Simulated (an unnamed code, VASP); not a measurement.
# Cross-check of BPO4 between VASP and the unnamed code, part 2 of 2

One calculation is typed for both programs; each brings its own data sets. How far apart do they land? The cell is taken from a series of runs on this material, whose earlier steps may have relaxed, scaled, displaced or heated it; both programs get it as it stands.

VASP 6.6.1 and the unnamed code.

So far: The starting structure; VASP: relaxation of cell and atoms, r2SCAN.

## 3. The unnamed code: relaxation of cell and atoms, r2SCAN

Level of this step: the unnamed code beside VASP: Kohn-Sham DFT, plane waves, r2SCAN (unnamed code).

The unnamed code runs on its default PAW (the set named soft_2) files.

The same cell, functional, mesh and smearing now go to the unnamed code, which takes its cutoff from its data sets.

input.yaml

```yaml
crystal:
  lattice:
    - [4.4605, 0.0, 0.0]
    - [-2.23025, 3.8629063136, 0.0]
    - [0.0, 0.0, 9.9]
  atoms:
    - { symbol: B, position: [0.4638, 0.0, 0.3333333333] }
    - { symbol: B, position: [0.0, 0.4638, 0.6666666667] }
    - { symbol: B, position: [0.5362, 0.5362, 0.0] }
    - { symbol: P, position: [0.4639, 0.0, 0.8333333333] }
    - { symbol: P, position: [0.0, 0.4639, 0.1666666667] }
    - { symbol: P, position: [0.5361, 0.5361, 0.5] }
    - { symbol: O, position: [0.4052, 0.282, 0.88939] }
    - { symbol: O, position: [0.718, 0.1232, 0.2227233333] }
    - { symbol: O, position: [0.8768, 0.5948, 0.5560566667] }
    - { symbol: O, position: [0.282, 0.4052, 0.11061] }
    - { symbol: O, position: [0.1232, 0.718, 0.7772766667] }
    - { symbol: O, position: [0.5948, 0.8768, 0.4439433333] }
    - { symbol: O, position: [0.4069, 0.2715, 0.3849] }
    - { symbol: O, position: [0.7285, 0.1354, 0.7182333333] }
    - { symbol: O, position: [0.8646, 0.5931, 0.0515666667] }
    - { symbol: O, position: [0.2715, 0.4069, 0.6151] }
    - { symbol: O, position: [0.1354, 0.7285, 0.2817666667] }
    - { symbol: O, position: [0.5931, 0.8646, 0.9484333333] }
kpoints:
  mp_grid: { grid: [6, 6, 2] }
hamiltonian:
  xc: r2scan
scf:
  occupations: { method: gaussian, width: 0.02 }
output:
  forces: true
  stress: true
  eigenvalues: true
relax:
  adjacent_minimum: "off"
  f_tol: 0.005
  max_steps: 60
  cell: { stress_tol: 0.03 }
```

Run with:

```bash
$ dft run input.yaml --threads 8 --pin off --max-ram 32768MiB --backend cpu --events-out ev --progress --plain --runs-dir out
```

Numbers of over 12 decimals in the logs are rounded to 6 here.

The program printed:

```text
Engine: dft, aarch64-unknown-linux-gnu
Pseudopotentials: kind: paw
Pseudopotential: B, paw, valence charge 3, recommended cutoff 500 eV (meta_gga), B.paw
Pseudopotential: P, paw, valence charge 5, recommended cutoff 500 eV (meta_gga), P.paw
Pseudopotential: O, paw, valence charge 6, recommended cutoff 500 eV (meta_gga), O.paw
Functional definition: r2SCAN
  parameter k0 = 0.174
  parameter k1 = 0.065
  parameter a1 = 4.9479
  exchange = r2scan_x(k0 = k0, k1 = k1, a1 = a1)
  correlation = r2scan_c
Crystal: 18 atoms, lattice volume = 170.582 Å³
Basis set: ecut = 500 eV, 4315 PW (Γ), exchange–correlation on 144×144×300 points (64 copies of the dense FFT grid, shifted against one another)
Bands: 66, of which v1, the nominal top of the filled ones, is band 48 counted from 1 (47 counted from 0)
Symmetry: 6 space group operations
Space group: P3121 (ITA 152), of the structure as read, at distance tolerance 5.5e-5 Å
k-points: 14 of 72 (time reversal used)
Non-local potential: B, projectors of the file, l = 0: 2, l = 1: 2, l = 2: 1
Non-local potential: P, projectors of the file, l = 0: 2, l = 1: 2, l = 2: 2
Non-local potential: O, projectors of the file, l = 0: 2, l = 1: 2, l = 2: 1
PAW form: soft (Blöchl's): semilocal exchange-correlation on the pseudo side does not see the compensation charge
PAW frozen core: B, regenerated for the run's functional (the file was generated under x = pbe(κ = 0.804, μ = 0.219515), c = pbe(β = 0.066725))
PAW frozen core: P, regenerated for the run's functional (the file was generated under x = pbe(κ = 0.804, μ = 0.219515), c = pbe(β = 0.066725))
PAW frozen core: O, regenerated for the run's functional (the file was generated under x = pbe(κ = 0.804, μ = 0.219515), c = pbe(β = 0.066725))
PAW one-centre angular grid: B, 302 points (default); XC on 160 Gauss nodes
PAW one-centre angular grid: P, 302 points (default); XC on 160 Gauss nodes
PAW one-centre angular grid: O, 302 points (default); XC on 160 Gauss nodes
Initial density: superposition of atomic densities (neutral atoms: chi_scale 0, normalization atom), corrected by the library's trained network
Initial wavefunctions: pseudopotential atomic-orbital guess
Functional: x = r2scan, c = r2scan; τ floored in thin density (d = 2e-4 eV/Å³)
SCF iter   1: F=—  HF=-9582.487455 eV  |F-HF|=—  |Δ(HF+E_count)|=         —  Δρ=1.05e-2  dr2=1.64e-1  dr2_τ=2.14e0  ethr=1.77e-3  ⟨swp⟩=8.4  Hψ=4977  notcnv=0  defer=52
preconditioner: auto → Resta (q_TF=auto, 2.479 Å⁻¹)  ε∞=3.0  [insulator: Δε(μ)=8.195 eV  Ē_g=19.753 eV  σ=0.020 eV  W_gap=1.00  n_scr=36 (ndim 8)  ℏωp=27.9 eV  f_vac=0.042  D(μ)=0.00/eV (n_scr^D=0)  ε∞_Penn≈3.0]
SCF iter   2: F=—  HF=-9583.086794 eV  |F-HF|=—  |Δ(HF+E_count)|=   5.99e-1  Δρ=6.28e-3  dr2=4.17e-2  dr2_τ=3.56e-3  ethr=1.71e-4  ⟨swp⟩=3.6  Hψ=1948  notcnv=0  defer=161
SCF iter   3: F=—  HF=-9583.083402 eV  |F-HF|=—  |Δ(HF+E_count)|=   3.39e-3  Δρ=8.74e-4  dr2=7.82e-4  dr2_τ=4.60e-4  ethr=4.34e-5  ⟨swp⟩=3.0  Hψ=1437  notcnv=0  defer=161
SCF iter   4: F=—  HF=-9583.083670 eV  |F-HF|=—  |Δ(HF+E_count)|=   2.67e-4  Δρ=2.47e-4  dr2=3.32e-5  dr2_τ=1.64e-5  ethr=8.14e-7  ⟨swp⟩=2.0  Hψ=1437  notcnv=0  defer=161
SCF iter   5: F=—  HF=-9583.083449 eV  |F-HF|=—  |Δ(HF+E_count)|=   2.21e-4  Δρ=9.96e-5  dr2=1.25e-5  dr2_τ=1.56e-6  ethr=3.46e-8  ⟨swp⟩=2.9  Hψ=1486  notcnv=0  defer=161
SCF iter   6: F=—  HF=-9583.083447 eV  |F-HF|=—  |Δ(HF+E_count)|=   1.29e-6  Δρ=2.18e-5  dr2=6.70e-7  dr2_τ=6.71e-8  ethr=1.30e-8  ⟨swp⟩=2.1  Hψ=1336  notcnv=0  defer=161
SCF iter   7: F=-9583.083448 eV  HF=-9583.083448 eV  |F-HF|=1.02e-8  |Δ(HF+E_count)|=   2.00e-7  Δρ=8.03e-6  dr2=8.59e-8  dr2_τ=3.92e-9  ethr=1.04e-10  ⟨swp⟩=18.4  Hψ=5916  notcnv=0
SCF 1 converged in 7 iterations: F = -9583.083448 eV  dr2 = 8.59e-8
  greatest PAW one-centre occupation: 0.872 electrons in one spin orbital (limit 2), on the O atom at site 11 (counted from 0), in its partial waves of l = 0
relax step   1: F+E_penalty+E_count = -9583.08344767 eV  Δ(F+E_penalty+E_count) = +0.000e0 eV  max|allowed force component| = 5.271e-1 eV/Å  Δτ_max = 0.0000 Å  P = +2.745 GPa  Ω = 170.582 Å³  (7 SCF iters, dr2 threshold 1.00e-7 eV, accepted)
Crystal: 18 atoms, lattice volume = 171.570 Å³
Basis set: ecut = 500 eV, 4351 PW (Γ), exchange–correlation on 144×144×300 points (64 copies of the dense FFT grid, shifted against one another)
Initial density: handed on by an earlier stage of this run
Initial wavefunctions: those handed on with the density
iter 1 solved again at ethr=3.60e-6 eV; its pass at ethr=3.10e-3 eV (dr2=3.46e-3 eV) is discarded
SCF iter   1: F=—  HF=-9583.102067 eV  |F-HF|=—  |Δ(HF+E_count)|=         —  Δρ=1.61e-3  dr2=3.44e-3  dr2_τ=8.30e-3  ethr=3.60e-6  ⟨swp⟩=5.1  Hψ=3878  notcnv=0
[...]
SCF iter   1: F=—  HF=-9583.115062 eV  |F-HF|=—  |Δ(HF+E_count)|=         —  Δρ=1.59e-4  dr2=9.58e-7  dr2_τ=8.90e-7  ethr=8.28e-7  ⟨swp⟩=6.2  Hψ=8163  notcnv=0
eigensolver tolerance schedule: the retry pair's looser diagonalisation over-reported the residual by 828.65 of it (diagonalisation noise at 0.28 of the residual, at the tolerance the schedule requests for it); recorded, not acted on — ethr = c·dr2/N_el stays at c = 1.0e-1
SCF iter   2: F=—  HF=-9583.115079 eV  |F-HF|=—  |Δ(HF+E_count)|=   1.71e-5  Δρ=8.05e-5  dr2=2.51e-7  dr2_τ=6.51e-6  ethr=9.98e-10  ⟨swp⟩=3.1  Hψ=1880  notcnv=0
SCF iter   3: F=—  HF=-9583.115112 eV  |F-HF|=—  |Δ(HF+E_count)|=   3.24e-5  Δρ=3.85e-6  dr2=1.06e-8  dr2_τ=6.92e-9  ethr=2.61e-10  ⟨swp⟩=2.0  Hψ=1642  notcnv=0
SCF iter   4: F=—  HF=-9583.115112 eV  |F-HF|=—  |Δ(HF+E_count)|=   1.79e-8  Δρ=6.66e-7  dr2=3.15e-10  dr2_τ=2.03e-10  ethr=1.10e-11  ⟨swp⟩=2.0  Hψ=1494  notcnv=0
SCF iter   5: F=-9583.115112 eV  HF=-9583.115112 eV  |F-HF|=2.55e-11  |Δ(HF+E_count)|=  9.37e-10  Δρ=1.59e-7  dr2=3.23e-11  dr2_τ=7.30e-12  ethr=1.00e-12  ⟨swp⟩=8.8  Hψ=4172  notcnv=0
SCF 7 converged in 5 iterations: F = -9583.115112 eV  dr2 = 3.23e-11
  greatest PAW one-centre occupation: 0.871 electrons in one spin orbital (limit 2), on the O atom at site 9 (counted from 0), in its partial waves of l = 0
relax step   7: F+E_penalty+E_count = -9583.11511159 eV  Δ(F+E_penalty+E_count) = -1.185e-3 eV  max|allowed force component| = 5.701e-4 eV/Å  Δτ_max = 0.0000 Å  P = -0.006 GPa  Ω = 172.441 Å³  stress off target by 7.81e-3 GPa  SCF on the basis re-selected at this cell (its energy is not comparable with the rows above)  (5 SCF iters)
basis re-selected at this cell: Δ(F+E_penalty+E_count) = -1.185e-3 eV, ΔP = -0.008 GPa vs the last step (what re-selecting the basis moved, of the pressure what is left beyond the Pulay correction that the steps carried, after the strain that the cell walked since its last selection, with what the two solves' SCF thresholds leave and, on support functions, any second-order correction that the steps lacked; it is no m [...]
SCF converged after 5 iterations
Free energy (F): -9583.115112 eV
Harris-Foulkes:  -9583.115112 eV  (|F-HF|=2.55e-11)
Internal energy: -9583.115112 eV  (E = F + TS)
E sigma→0 (E₀):  -9583.115112 eV
Fermi energy:    8.048949 eV
--- Per-component energies (eV) ---
  E_band       = -392.905865
  E_kinetic    = 2535.748743
  E_local      = -5312.848261  (includes V_loc(G=0)·N_el)
  E_nonlocal   = 691.910101
  E_hartree    = 1841.871482
  E_xc         = -1155.627473
  E_vxc        = -1600.512906  (∫ρ·V_xc dr)
  E_paw        = -3899.480716  (= ΣΔE_a)
  E_vpaw       = -491.703845  (= ΣTr[D̂ρ^β])
  E_aug_tail   = 0.012581  (compensation charges beyond the density's cutoff)
  E_vtau       = 100.744714  (kinetic-family band-sum trace: ∫τ·v_τ [+ j·A + Jᵃ·Aᵃ] dr)
  E_ewald      = -4283.990423
  E_core_change = -0.711144  (= ΣΔE_core)
  E_smearing   = -0.000000  (= −TS)
  E_closure    = 0.000000  (closes the sum)
  Σ components = -9583.115112   (vs F -9583.115112, Δ=0.00e0)
--- Forces (eV/Å), atoms counted from 1 ---
  atom   1  B     -0.00053651     0.00000000     0.00000000
  atom   2  B      0.00026825    -0.00046463    -0.00000000
  atom   3  B      0.00026825     0.00046463    -0.00000000
  atom   4  P      0.00045424    -0.00000000     0.00000000
  atom   5  P     -0.00022712     0.00039338     0.00000000
  atom   6  P     -0.00022712    -0.00039338    -0.00000000
  atom   7  O     -0.00029527    -0.00032131    -0.00010504
  atom   8  O      0.00042590    -0.00009505    -0.00010504
  atom   9  O     -0.00013063     0.00041637    -0.00010504
  atom  10  O     -0.00013063    -0.00041637     0.00010504
  atom  11  O     -0.00029527     0.00032131     0.00010504
  atom  12  O      0.00042590     0.00009505     0.00010504
  atom  13  O      0.00004976    -0.00057006    -0.00049193
  atom  14  O      0.00046881     0.00032813    -0.00049193
  atom  15  O     -0.00051857     0.00024193    -0.00049193
  atom  16  O     -0.00051857    -0.00024193     0.00049193
  atom  17  O      0.00004976     0.00057006     0.00049193
  atom  18  O      0.00046881    -0.00032813     0.00049193
  max |Σ_I F_I| component: 2.57e-16 eV/Å
--- Stress (GPa, compression-positive) ---
       -0.007811      -0.000000       0.000000
       -0.000000      -0.007811       0.000000
        0.000000       0.000000      -0.001624
  P = ⅓ Tr σ = -0.0057 GPa (-0.057 kbar)
--- Band table (eV; the first three rows and the last of 14) ---
  k-point 0: bands = [... 44 lower, 3.4935, 3.6457, 3.6457, 3.8780, 12.0862, 12.9236, 13.4221, 13.4221, ... 14 higher]
  k-point 1: bands = [... 44 lower, 3.7419, 3.7419, 3.7939, 3.8061, 12.7130, 12.7130, 13.1859, 13.3702, ... 14 higher]
  k-point 2: bands = [... 44 lower, 3.4152, 3.6781, 3.7317, 3.8442, 12.5442, 13.1223, 13.4927, 13.5183, ... 14 higher]
  k-point 13: bands = [... 44 lower, 3.4272, 3.4331, 3.7512, 3.7512, 13.9094, 13.9094, 14.1572, 14.3118, ... 14 higher]
--- Relaxed structure (6 steps of the walk, 6 accepted, 1 SCFs on fresh bases) ---
  F+E_penalty+E_count = -9583.11511159 eV   max|allowed force component| = 5.701e-4 eV/Å   (the final SCF, on the basis selected at the relaxed cell)
  cell:  # Å, volume = 172.4411 Å³
    - [4.475409, 0, 4.298889773920075e-18]
    - [-2.237704, 3.875818, -2.1494448869600374e-18]
    - [9.541308992646848e-18, 0, 9.941337]
  atoms:
    - { symbol: B, position: [0.466002, 0, 0.333333] }
    - { symbol: B, position: [-1.4212942310487026e-18, 0.466002, 0.666667] }
    - { symbol: B, position: [0.533998, 0.533998, 0] }
    - { symbol: P, position: [0.465171, 0, 0.833333] }
    - { symbol: P, position: [-2.811089917339109e-17, 0.465171, 0.166667] }
    - { symbol: P, position: [0.534829, 0.534829, 0.500000] }
    - { symbol: O, position: [0.404869, 0.282102, 0.890162] }
    - { symbol: O, position: [0.717898, 0.122767, 0.223495] }
    - { symbol: O, position: [0.877233, 0.595131, 0.556828] }
    - { symbol: O, position: [0.282102, 0.404869, 0.109838] }
    - { symbol: O, position: [0.122767, 0.717898, 0.776505] }
    - { symbol: O, position: [0.595131, 0.877233, 0.443172] }
    - { symbol: O, position: [0.406611, 0.271125, 0.385334] }
    - { symbol: O, position: [0.728875, 0.135487, 0.718667] }
    - { symbol: O, position: [0.864513, 0.593389, 0.052000] }
    - { symbol: O, position: [0.271125, 0.406611, 0.614666] }
    - { symbol: O, position: [0.135487, 0.728875, 0.281333] }
    - { symbol: O, position: [0.593389, 0.864513, 0.948000] }
```

Wall time 38 s (8 threads of Arm Neoverse V1, shared host); peak memory 1.2 GiB.

The column dr2 measures how far the density is from self-consistency, as an energy; F and HF (Harris–Foulkes) agree once it is small.

## 4. Side by side

Known differences besides the potentials themselves: VASP keeps PBE cores, the unnamed code makes them for the functional; the cutoff is 500 eV in the unnamed code and 660 eV in VASP; the unnamed code adds a Pulay correction to the stress that steers its cell, VASP none. Total energies have different zeros and are not compared.

The two programs side by side:

```csv
quantity,unnamed code,VASP,difference
volume (Å³),172.44,171.73,+0.41 %
"edge a after relaxation, in the typed setting (Å)",4.475,4.468,+0.16 %
"edge c after relaxation, in the typed setting (Å)",9.941,9.932,+0.10 %
```

## 5. Summary of results

* difference in volume (relaxation of cell and atoms, r2SCAN): 0.41 %

In words: The difference in volume is 0.41 % (relaxation of cell and atoms, r2SCAN), within the 1.2 % picked in this series as the mark of a large difference, as far as the stopping tolerances let one tell. How closely two codes agree says nothing of how well the functional describes the real material.

[Lines on the potential files, build, host, timing and source positions are cut from VASP's logs without a mark.]

[Logs are printed without paths, hosts, clocks, repeated set-up lines and the standing remarks that a program may print on its own settings, such as how far it seeks lower states.]

[Hosts, paths, dates, database ids (printed as entryN), source tags and the programs' standing remarks are cut or masked in the printed files.]

[VASP runs that did not converge can be left out without a line of their own.]
